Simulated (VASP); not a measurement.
# K3Sr (Fm-3m) in VASP: single point with PBEsol

Aim: the single point of K3Sr with PBEsol.

Program: VASP 6.6.1. These are calculated values, not measurements. Logs are shortened: lines on timing, memory, paths and dates and some standing lists are left out, and cuts for length are marked.

## Step 1: The cell of the first run

It takes space group Fm-3m (No. 225, cubic). Conventional cell: a = 10.332 Å, b = 10.332 Å, c = 10.332 Å, α = 90.00°, β = 90.00°, γ = 90.00°. Within 5.9 Å of K (site symmetry -43m) lie 10 K at 4.47 to 5.17 Å and 4 Sr at 4.47 Å. K (site symmetry m-3m) has 8 K at 4.47 Å and 6 Sr at 5.17 Å within 5.9 Å. Sr (site symmetry m-3m) has 14 K at 4.47 to 5.17 Å within 5.9 Å.

## Step 2: Single point, PBEsol

File INCAR:

```
SYSTEM = K3Sr
  ALGO = Normal
  EDIFF = 1E-7
  ENCUT = 520
  GGA = PS
  ISIF = 2
  ISMEAR = -1
  LASPH = .True.
  LCHARG = .False.
  LREAL = .False.
  LWAVE = .False.
  NBANDS = 26
  NELM = 60
  PREC = Accurate
  SIGMA = 0.1
```

File KPOINTS:

```
k-points
0
Gamma
  4 4 4
  0 0 0
```

File POSCAR:

```
K3Sr
1.0
    0.0000000000      5.1658560000      5.1658560000
    5.1658560000      0.0000000000      5.1658560000
    5.1658560000      5.1658560000      0.0000000000
K Sr
3 1
Direct
    0.2500000000      0.2500000000      0.2500000000
    0.7500000000      0.7500000000      0.7500000000
    0.5000000000      0.5000000000      0.5000000000
    0.0000000000      0.0000000000      0.0000000000
```

Potentials or basis: VASP PAW PBE potentials, release 64 (K_sv, Sr_sv).

On the command line:

```sh
cat potpaw_PBE.64/K_sv/POTCAR potpaw_PBE.64/Sr_sv/POTCAR > POTCAR
mpirun -np 1 vasp_std > vasp.out
```

OUTCAR:

```text
SYSTEM = K3Sr
   EDIFF = 1E-7
   ENCUT = 520
   GGA = PS
   ISIF = 2
   ISMEAR = -1
   LASPH = .True.
   LREAL = .False.
   NELM = 60
   PREC = Accurate

 ion  position               nearest neighbor table
   1  0.250  0.250  0.250-
   2  0.750  0.750  0.750-
   3  0.500  0.500  0.500-
   4  0.000  0.000  0.000-

  LATTYP: Found a face centered cubic cell.
 ALAT       =    10.3317120000

  Lattice vectors:

 A1 = (   0.0000000000,   5.1658560000,   5.1658560000)
 A2 = (   5.1658560000,   0.0000000000,   5.1658560000)
 A3 = (   5.1658560000,   5.1658560000,   0.0000000000)

Analysis of symmetry for initial positions (statically):
=====================================================================
 Subroutine PRICEL returns:
 Original cell was already a primitive cell.

 Routine SETGRP: Setting up the symmetry group for a
 face centered cubic supercell.

 Subroutine GETGRP returns: Found 48 space group operations
 (whereof 48 operations were pure point group operations)
 out of a pool of 48 trial point group operations.

The static configuration has the point symmetry O_h .

Analysis of symmetry for dynamics (positions and initial velocities):
=====================================================================
 Subroutine PRICEL returns:
 Original cell was already a primitive cell.

 Routine SETGRP: Setting up the symmetry group for a
 face centered cubic supercell.

 Subroutine GETGRP returns: Found 48 space group operations
 (whereof 48 operations were pure point group operations)
 out of a pool of 48 trial point group operations.

The dynamic configuration has the point symmetry O_h .

 Subroutine INISYM returns: Found 48 space group operations
 (whereof 48 operations are pure point group operations),
 and found     1 'primitive' translations

----------------------------------------------------------------------------------------

                                     Primitive cell

  volume of cell :     275.7128

  direct lattice vectors                    reciprocal lattice vectors
     0.000000000  5.165856000  5.165856000    -0.096789380  0.096789380  0.096789380
     5.165856000  0.000000000  5.165856000     0.096789380 -0.096789380  0.096789380
     5.165856000  5.165856000  0.000000000     0.096789380  0.096789380 -0.096789380

  length of vectors
     7.305623616  7.305623616  7.305623616     0.167644124  0.167644124  0.167644124

  position of ions in fractional coordinates (direct lattice)
     0.250000000  0.250000000  0.250000000
     0.750000000  0.750000000  0.750000000
     0.500000000  0.500000000  0.500000000
     0.000000000  0.000000000  0.000000000

  ion indices of the primitive-cell ions
   primitive index   ion index
                 1           1
                 2           2
                 3           3
                 4           4

----------------------------------------------------------------------------------------

 KPOINTS: k-points

Automatic generation of k-mesh.
 Grid dimensions read from file:
 generate k-points for:    4    4    4

 Generating k-lattice:

  Cartesian coordinates                     Fractional coordinates (reciprocal lattice)
    -0.024197345  0.024197345  0.024197345     0.250000000  0.000000000  0.000000000
     0.024197345 -0.024197345  0.024197345     0.000000000  0.250000000  0.000000000
     0.024197345  0.024197345 -0.024197345     0.000000000  0.000000000  0.250000000

  Length of vectors
     0.041911031  0.041911031  0.041911031

  Shift w.r.t. Gamma in fractional coordinates (k-lattice)
     0.000000000  0.000000000  0.000000000

 Subroutine IBZKPT returns following result:
 ===========================================

 Found      8 irreducible k-points:

 Following reciprocal coordinates:
            Coordinates               Weight
  0.000000  0.000000  0.000000      1.000000
  0.250000  0.000000  0.000000      8.000000
  0.500000  0.000000  0.000000      4.000000
  0.250000  0.250000  0.000000      6.000000
  0.500000  0.250000  0.000000     24.000000
 -0.250000  0.250000  0.000000     12.000000
  0.500000  0.500000  0.000000      3.000000
 -0.250000  0.500000  0.250000      6.000000
   k-points           NKPTS =      8   k-points in BZ     NKDIM =      8   number of bands    NBANDS=     26
   number of dos      NEDOS =    301   number of ions     NIONS =      4
   total plane-waves  NPLWV = 157464
   dimension x,y,z NGX =    54 NGY =   54 NGZ =   54
   dimension x,y,z NGXF=   108 NGYF=  108 NGZF=  108
   ions per type =               3   1
   NGX,Y,Z   is equivalent  to a cutoff of  12.29, 12.29, 12.29 a.u.
   NGXF,Y,Z  is equivalent  to a cutoff of  24.58, 24.58, 24.58 a.u.
 SYSTEM =  K3Sr
   PREC   = accura    normal or accurate (medium, high low for compatibility)
   ISTART =      0    job   : 0-new  1-cont  2-samecut
   ICHARG =      2    charge: 1-file 2-atom 10-const
   ISPIN  =      1    spin polarized calculation?
   LNONCOLLINEAR =      F non collinear calculations
   LSORBIT =      F    spin-orbit coupling
   LASPH  =      T    aspherical Exc in radial PAW
   ENCUT  =  520.0 eV  38.22 Ry    6.18 a.u.  13.58 13.58 13.58*2*pi/ulx,y,z
   NELM   =     60;   NELMIN=  2; NELMDL= -5     # of ELM steps
   EDIFF  = 0.1E-06   stopping-criterion for ELM
   LREAL  =      F    real-space projection
   EDIFFG = 0.1E-05   stopping-criterion for IOM
   NSW    =      0    number of steps for IOM
   IBRION =     -1    ionic relax: 0-MD 1-quasi-New 2-CG
   NFREE  =      0    steps in history (QN), initial steepest desc. (CG)
   ISIF   =      2    stress and relaxation
   ISYM   =      2    0-nonsym 1-usesym 2-fastsym
   POTIM  = 0.5000    time-step for ionic-motion
   TEBEG  =    0.0;   TEEND  =   0.0 temperature during run
   PSTRESS=    0.0 pullay stress
   NELECT =      37.0000    total number of electrons
   NUPDOWN=      -1.0000    fix difference up-down
   EMIN   =  10.00;   EMAX   =-10.00  energy-range for DOS
   EFERMI =   0.00;   METHOD = LEGACY
   ISMEAR =    -1;   SIGMA  =   0.10  broadening in eV -4-tet -1-fermi 0-gaus
   EFERMI_NEDOS =   21; number of points for ismear=-14 and -15
   IALGO  =     38    algorithm
   IMIX   =      4    mixing-type and parameters
     AMIX     =   0.40;   BMIX     =  1.00
     AMIX_MAG =   1.60;   BMIX_MAG =  1.00
  volume/ion in A,a.u.               =      68.93       465.15
  Fermi-wavevector in a.u.,A,eV,Ry     =   0.838153  1.583879  9.558090  0.702500
  Thomas-Fermi vector in A             =   1.952160
   LORBIT       =      0    0 simple, 1 ext, 2 COOP (PROOUT), +10 PAW based schemes
   GGA     = PS    functional components
   LHFCALC =     F    Hartree Fock is set to
   AEXX    =    0.0000 exact exchange contribution
   IVDW    =     0    specifies the selected vdW correction
   LEPSILON=     F    determine dielectric tensor
   LRPA    =     F    only Hartree local field effects (RPA)
 non-spin polarized calculation
  energy-cutoff  :      520.00
  volume of cell :      275.71
 maximum number of plane-waves:      7456
   NGX = 27   NGY = 27   NGZ = 27

 number of electron      37.0000001 magnetization

 Free energy of the ion-electron system (eV)
  ---------------------------------------------------
  ext. energy  EPLUGINS =         0.00000000
  ---------------------------------------------------
  free energy    TOTEN  =        -4.83280976 eV

  energy without entropy =       -4.71732949  energy(sigma->0) =       -4.77506963

 E-fermi :   0.1125     XC(G=0):  -6.1078

 val. band max:        0.0573688598   @ k =   0.2500   0.0000   0.0000
 cond. band min:       0.1150323521   @ k =   0.5000   0.5000   0.0000
 fundamental gap:      0.0576634923
 Fermi energy:         0.1124615516

 k-point     1 :       0.0000    0.0000    0.0000
  band No.  band energies     occupation
      1     -37.4537      2.00000
      2     -31.6310      2.00000
      3     -31.5305      2.00000
      4     -31.5297      2.00000
      5     -19.4056      2.00000
      6     -19.4056      2.00000
[... 18 lines left out ...]
     25       1.3769      0.00001
     26       2.6662      0.00000

 k-point     2 :       0.2500    0.0000    0.0000
  band No.  band energies     occupation
      1     -37.4537      2.00000
      2     -31.6309      2.00000
      3     -31.5304      2.00000
      4     -31.5298      2.00000
      5     -19.4056      2.00000
      6     -19.4056      2.00000
[... 18 lines left out ...]
     25       1.5206      0.00000
     26       2.7143      0.00000

 k-point     3 :       0.5000    0.0000    0.0000
  band No.  band energies     occupation
      1     -37.4537      2.00000
      2     -31.6309      2.00000
      3     -31.5302      2.00000
      4     -31.5301      2.00000
      5     -19.4056      2.00000
      6     -19.4056      2.00000
[... 18 lines left out ...]
     25       1.6633      0.00000
     26       2.1090      0.00000

 k-point     4 :       0.2500    0.2500    0.0000
  band No.  band energies     occupation
      1     -37.4537      2.00000
      2     -31.6309      2.00000
      3     -31.5304      2.00000
      4     -31.5298      2.00000
      5     -19.4056      2.00000
      6     -19.4056      2.00000
[... 18 lines left out ...]
     25       1.6694      0.00000
     26       3.0909      0.00000

 k-point     5 :       0.5000    0.2500    0.0000
  band No.  band energies     occupation
      1     -37.4537      2.00000
      2     -31.6309      2.00000
      3     -31.5303      2.00000
      4     -31.5300      2.00000
      5     -19.4057      2.00000
      6     -19.4056      2.00000
[... 18 lines left out ...]
     25       1.7308      0.00000
     26       2.7740      0.00000

 k-point     6 :      -0.2500    0.2500    0.0000
  band No.  band energies     occupation
      1     -37.4537      2.00000
      2     -31.6309      2.00000
      3     -31.5303      2.00000
      4     -31.5300      2.00000
      5     -19.4056      2.00000
      6     -19.4056      2.00000
[... 18 lines left out ...]
     25       1.7081      0.00000
     26       2.6310      0.00000

 k-point     7 :       0.5000    0.5000    0.0000
  band No.  band energies     occupation
      1     -37.4537      2.00000
      2     -31.6309      2.00000
      3     -31.5303      2.00000
      4     -31.5300      2.00000
      5     -19.4057      2.00000
      6     -19.4057      2.00000
[... 18 lines left out ...]
     25       1.7778      0.00000
     26       3.0852      0.00000

 k-point     8 :      -0.2500    0.5000    0.2500
  band No.  band energies     occupation
      1     -37.4537      2.00000
      2     -31.6309      2.00000
      3     -31.5302      2.00000
      4     -31.5302      2.00000
      5     -19.4057      2.00000
      6     -19.4056      2.00000
[... 18 lines left out ...]
     25       1.7801      0.00000
     26       3.0020      0.00000

------------------------ aborting loop because EDIFF is reached ----------------------------------------

  FORCE on cell =-STRESS in cart. coord.  units (eV):
  Direction    XX          YY          ZZ          XY          YZ          ZX
  --------------------------------------------------------------------------------------
  -------------------------------------------------------------------------------------
  Total       -0.3810651     -0.3810651     -0.3810651     -0.0000000     -0.0000000      0.0000000
  in kB       -2.2143836     -2.2143836     -2.2143836     -0.0000000     -0.0000000      0.0000000
  external PRESSURE =      -2.2143836 kB  Pullay stress =       0.0000000 kB

 VOLUME and BASIS-vectors are now :
 -----------------------------------------------------------------------------
  energy-cutoff  :      520.00
  volume of cell :      275.71
      direct lattice vectors                 reciprocal lattice vectors
     0.000000000  5.165856000  5.165856000    -0.096789380  0.096789380  0.096789380
     5.165856000  0.000000000  5.165856000     0.096789380 -0.096789380  0.096789380
     5.165856000  5.165856000  0.000000000     0.096789380  0.096789380 -0.096789380

 POSITION                                       TOTAL-FORCE (eV/Angst)
 -----------------------------------------------------------------------------------
      2.58293      2.58293      2.58293        -0.000000      0.000000     -0.000000
      7.74878      7.74878      7.74878         0.000000     -0.000000     -0.000000
      5.16586      5.16586      5.16586        -0.000000      0.000000      0.000000
      0.00000      0.00000      0.00000        -0.000000      0.000000      0.000000
 -----------------------------------------------------------------------------------
    total drift:                                0.000000      0.000000      0.000000

  FREE ENERGIE OF THE ION-ELECTRON SYSTEM (eV)
  ---------------------------------------------------
  free  energy   TOTEN  =        -4.8328097628 eV

  energy  without entropy=       -4.7173294911  energy(sigma->0) =       -4.77506963
```

Run time: 58 s. Hardware: 1 thread of Intel Xeon Platinum 8488C (Sapphire Rapids), shared host; peak memory 0.37 GiB.

Results:

| Item | Value |
| --- | --- |
| Free energy | -4.8328 eV |
| Pressure | -0.2 GPa |
| Band gap on the k mesh | zero (an odd number of electrons rules out a gap without spin polarisation) |

Levels at points of the mesh, in eV from the Fermi level:
| k point | band 16 | band 17 | band 18 | band 19 | band 20 | band 21 |
| --- | --- | --- | --- | --- | --- | --- |
| (0.00, 0.00, 0.00) | -15.18 | -2.55 | 0.86 | 0.86 | 0.86 | 0.97 |
| (0.50, 0.00, 0.00) | -15.19 | -1.60 | -1.11 | 0.75 | 0.75 | 0.93 |
| (0.50, 0.50, 0.00) | -15.19 | -1.26 | -0.80 | 0.00 | 0.10 | 0.55 |

Caveat: the PAW data sets were made with another functional, which shifts forces and pressure a little.

The gap in the log of VASP goes by the Fermi energy; the results here count the filled bands.